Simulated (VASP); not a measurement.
# NbRu (Pm-3m) in VASP: further runs, part 2 of 2

VASP 6.6.1.

## Step 3: Electric field gradients, PBEsol (17.11 Å³/atom)

This run uses another cell than the first one, of 17.11 Å³/atom.

INCAR reads:

```
SYSTEM = NbRu
  PREC = Accurate
  ENCUT = 520
  EDIFF = 1E-8
  ISMEAR = -1
  SIGMA = 0.03
  LREAL = .FALSE.
  LASPH = .TRUE.
  NELM = 60
  ALGO = Normal
  ISIF = 2
  LWAVE = .FALSE.
  LCHARG = .FALSE.
  GGA = PS
  LEFG = .TRUE.
  NBANDS = 20
```

KPOINTS reads:

```
regular mesh
0
G
  11 11 11
  0 0 0
```

POSCAR reads:

```
NbRu
1.0
    3.2464472266      0.0000000000      0.0000000000
    0.0000000000      3.2464472266      0.0000000000
    0.0000000000      0.0000000000      3.2464472266
Nb Ru
1 1
Direct
    0.0000000000      0.0000000000      0.0000000000
    0.5000000000      0.5000000000      0.5000000000
```

Potentials or basis: VASP PAW PBE potentials, release 64 (Nb_sv, Ru_pv).

Started as:

```
$ cat potpaw_PBE.64/Nb_sv/POTCAR potpaw_PBE.64/Ru_pv/POTCAR > POTCAR
$ mpirun -np 1 vasp_std > vasp.out
```

OUTCAR:

```text
SYSTEM = NbRu
   PREC = Accurate
   ENCUT = 520
   EDIFF = 1E-8
   ISMEAR = -1
   LREAL = .FALSE.
   LASPH = .TRUE.
   NELM = 60
   ISIF = 2
   GGA = PS

 ion  position               nearest neighbor table
   1  0.000  0.000  0.000-   2 2.81   2 2.81   2 2.81   2 2.81   2 2.81   2 2.81   2 2.81   2 2.81

   2  0.500  0.500  0.500-   1 2.81   1 2.81   1 2.81   1 2.81   1 2.81   1 2.81   1 2.81   1 2.81

  LATTYP: Found a simple cubic cell.
 ALAT       =     3.2464472266

  Lattice vectors:

 A1 = (   3.2464472266,   0.0000000000,   0.0000000000)
[... 765 lines left out ...]
  free  energy   TOTEN  =       -21.1972162255 eV

  energy  without entropy=      -21.1869782630  energy(sigma->0) =      -21.19209724

 Electric field gradients (V/A^2)
---------------------------------------------------------------------
 ion       V_xx      V_yy      V_zz      V_xy      V_xz      V_yz
---------------------------------------------------------------------
   1      -0.000    -0.000    -0.000    -0.000    -0.000     0.000
   2      -0.000    -0.000    -0.000     0.000    -0.000     0.000
---------------------------------------------------------------------

 Electric field gradients after diagonalization (V/A^2)
 (convention: |V_zz| > |V_xx| > |V_yy|)
----------------------------------------------------------------------
 ion       V_xx      V_yy      V_zz     asymmetry (V_yy - V_xx)/ V_zz
----------------------------------------------------------------------
   1      -0.000    -0.000    -0.000      -0.371
   2      -0.000    -0.000    -0.000      -0.284
----------------------------------------------------------------------

           NMR quadrupolar parameters

 Cq : quadrupolar parameter    Cq=e*Q*V_zz/h
 eta: asymmetry parameters     (V_yy - V_xx)/ V_zz
 Q  : nuclear electric quadrupole moment in mb (millibarn)
----------------------------------------------------------------------
 ion       Cq(MHz)       eta       Q (mb)
----------------------------------------------------------------------
   1      -0.000      -0.371       1.000
   2      -0.000      -0.284       1.000
----------------------------------------------------------------------
```

OSZICAR:

```text
N       E                     dE             d eps       ncg     rms          rms(c)
DAV:   1     0.291667058466E+03    0.29167E+03   -0.15682E+04  2240   0.141E+03
DAV:   2    -0.117156744542E+02   -0.30338E+03   -0.29677E+03  2448   0.498E+02
DAV:   3    -0.221556331619E+02   -0.10440E+02   -0.10028E+02  3412   0.842E+01
DAV:   4    -0.226585465886E+02   -0.50291E+00   -0.49896E+00  3080   0.141E+01
DAV:   5    -0.226787591728E+02   -0.20213E-01   -0.20197E-01  3428   0.262E+00    0.112E+01
DAV:   6    -0.213460922891E+02    0.13327E+01   -0.25295E+00  3212   0.149E+01    0.353E+00
DAV:   7    -0.212337801816E+02    0.11231E+00   -0.94335E-01  2936   0.735E+00    0.196E+00
DAV:   8    -0.212014818867E+02    0.32298E-01   -0.31742E-01  3176   0.318E+00    0.128E+00
DAV:   9    -0.211973591854E+02    0.41227E-02   -0.46455E-02  3104   0.169E+00    0.121E-01
DAV:  10    -0.211972248107E+02    0.13437E-03   -0.17670E-03  3828   0.366E-01    0.322E-02
DAV:  11    -0.211972172690E+02    0.75417E-05   -0.88379E-05  3024   0.943E-02    0.209E-02
DAV:  12    -0.211972163371E+02    0.93188E-06   -0.12125E-05  2592   0.295E-02    0.410E-03
DAV:  13    -0.211972163245E+02    0.12587E-07   -0.93190E-07  3540   0.102E-02    0.144E-03
DAV:  14    -0.211972162249E+02    0.99608E-07   -0.98655E-08  3444   0.327E-03    0.134E-04
DAV:  15    -0.211972162255E+02   -0.63756E-09   -0.36439E-09  1836   0.493E-04
   1 F= -.21197216E+02 E0= -.21192097E+02  d E =-.102380E-01
```

It took 43 s on 1 thread of Intel Xeon 8259CL, shared host; peak memory 0.16 GiB.

What came out:

* Free energy: -21.1972 eV
* Pressure: -20.9 GPa
* Band gap on the k mesh: zero (an odd number of electrons rules out a gap without spin polarisation)
* Largest electric field gradient by atom: zero within the noise of the run

Levels at points of the mesh, in eV from the Fermi level:
```
           k point  band 9  band 10  band 11  band 12  band 13  band 14  band 15  band 16  band 17  band 18
(0.00, 0.00, 0.00)   -5.20    -5.20    -2.09    -2.09    -2.09     0.77     0.77     3.10     3.10     3.10
```

Caveat: the cell stands under tension; the PAW data sets were made with another functional, which shifts forces and pressure a little.

## Step 4: Electric field gradients, PBEsol (17.11 Å³/atom)

This run uses another cell than the first one, of 17.11 Å³/atom.

INCAR reads:

```
ALGO     = Normal         # electronic algorithm
EDIFF    = 1E-8           # SCF threshold, eV
ENCUT    = 520            # plane-wave cutoff, eV
GGA      = PS             # functional
ISIF     = 2              # what is computed and relaxed
ISMEAR   = -1             # smearing method
LASPH    = True           # aspherical terms in the spheres
LCHARG   = False          # write CHGCAR
LEFG     = True         
LREAL    = False          # projectors in reciprocal space
LWAVE    = False          # write WAVECAR
NBANDS   = 20             # bands
NELM     = 60             # most SCF steps
PREC     = Accurate       # precision mode
SIGMA    = 0.03           # smearing width, eV
```

KPOINTS reads:

```
k-points
0
Gamma
  11 11 11
```

POSCAR is that of step 3.

Potentials or basis: VASP PAW PBE potentials, release 64 (Nb_sv, Ru_pv).

Started as:

```
$ cat potpaw_PBE.64/Nb_sv/POTCAR potpaw_PBE.64/Ru_pv/POTCAR > POTCAR
$ mpirun -np 1 vasp_std > vasp.out
```

OUTCAR:

```text
EDIFF = 1E-8
   ENCUT = 520
   GGA = PS
   ISIF = 2
   ISMEAR = -1
   LASPH = True
   LREAL = False
   NELM = 60
   PREC = Accurate

 ion  position               nearest neighbor table
   1  0.000  0.000  0.000-   2 2.81   2 2.81   2 2.81   2 2.81   2 2.81   2 2.81   2 2.81   2 2.81

   2  0.500  0.500  0.500-   1 2.81   1 2.81   1 2.81   1 2.81   1 2.81   1 2.81   1 2.81   1 2.81

  LATTYP: Found a simple cubic cell.
 ALAT       =     3.2464472266

  Lattice vectors:

 A1 = (   3.2464472266,   0.0000000000,   0.0000000000)
 A2 = (   0.0000000000,   3.2464472266,   0.0000000000)
 A3 = (   0.0000000000,   0.0000000000,   3.2464472266)
[... 763 lines left out ...]
  free  energy   TOTEN  =       -21.1972162255 eV

  energy  without entropy=      -21.1869782630  energy(sigma->0) =      -21.19209724

 Electric field gradients (V/A^2)
---------------------------------------------------------------------
 ion       V_xx      V_yy      V_zz      V_xy      V_xz      V_yz
---------------------------------------------------------------------
   1      -0.000    -0.000    -0.000    -0.000    -0.000     0.000
   2      -0.000    -0.000    -0.000     0.000    -0.000     0.000
---------------------------------------------------------------------

 Electric field gradients after diagonalization (V/A^2)
 (convention: |V_zz| > |V_xx| > |V_yy|)
----------------------------------------------------------------------
 ion       V_xx      V_yy      V_zz     asymmetry (V_yy - V_xx)/ V_zz
----------------------------------------------------------------------
   1      -0.000    -0.000    -0.000      -0.371
   2      -0.000    -0.000    -0.000      -0.284
----------------------------------------------------------------------

           NMR quadrupolar parameters

 Cq : quadrupolar parameter    Cq=e*Q*V_zz/h
 eta: asymmetry parameters     (V_yy - V_xx)/ V_zz
 Q  : nuclear electric quadrupole moment in mb (millibarn)
----------------------------------------------------------------------
 ion       Cq(MHz)       eta       Q (mb)
----------------------------------------------------------------------
   1      -0.000      -0.371       1.000
   2      -0.000      -0.284       1.000
----------------------------------------------------------------------
```

OSZICAR:

```text
N       E                     dE             d eps       ncg     rms          rms(c)
DAV:   1     0.291667058466E+03    0.29167E+03   -0.15682E+04  2240   0.141E+03
DAV:   2    -0.117156744542E+02   -0.30338E+03   -0.29677E+03  2448   0.498E+02
DAV:   3    -0.221556331619E+02   -0.10440E+02   -0.10028E+02  3412   0.842E+01
DAV:   4    -0.226585465886E+02   -0.50291E+00   -0.49896E+00  3080   0.141E+01
DAV:   5    -0.226787591728E+02   -0.20213E-01   -0.20197E-01  3428   0.262E+00    0.112E+01
DAV:   6    -0.213460922891E+02    0.13327E+01   -0.25295E+00  3212   0.149E+01    0.353E+00
DAV:   7    -0.212337801816E+02    0.11231E+00   -0.94335E-01  2936   0.735E+00    0.196E+00
DAV:   8    -0.212014818867E+02    0.32298E-01   -0.31742E-01  3176   0.318E+00    0.128E+00
DAV:   9    -0.211973591854E+02    0.41227E-02   -0.46455E-02  3104   0.169E+00    0.121E-01
DAV:  10    -0.211972248107E+02    0.13437E-03   -0.17670E-03  3828   0.366E-01    0.322E-02
DAV:  11    -0.211972172690E+02    0.75417E-05   -0.88379E-05  3024   0.943E-02    0.209E-02
DAV:  12    -0.211972163371E+02    0.93188E-06   -0.12125E-05  2592   0.295E-02    0.410E-03
DAV:  13    -0.211972163245E+02    0.12587E-07   -0.93190E-07  3540   0.102E-02    0.144E-03
DAV:  14    -0.211972162249E+02    0.99608E-07   -0.98655E-08  3444   0.327E-03    0.134E-04
DAV:  15    -0.211972162255E+02   -0.63756E-09   -0.36439E-09  1836   0.493E-04
   1 F= -.21197216E+02 E0= -.21192097E+02  d E =-.102380E-01
```

Run time: 38 s. Hardware: 1 thread of Intel Xeon 8259CL, shared host; peak memory 0.16 GiB.

Results:

```
Free energy                             : -21.1972 eV
Pressure                                : -20.9 GPa
Band gap on the k mesh                  : zero (an odd number of electrons rules out a gap without spin polarisation)
Largest electric field gradient by atom : zero within the noise of the run
```

Caveat: the cell stands under tension; the PAW data sets were made with another functional, which shifts forces and pressure a little.
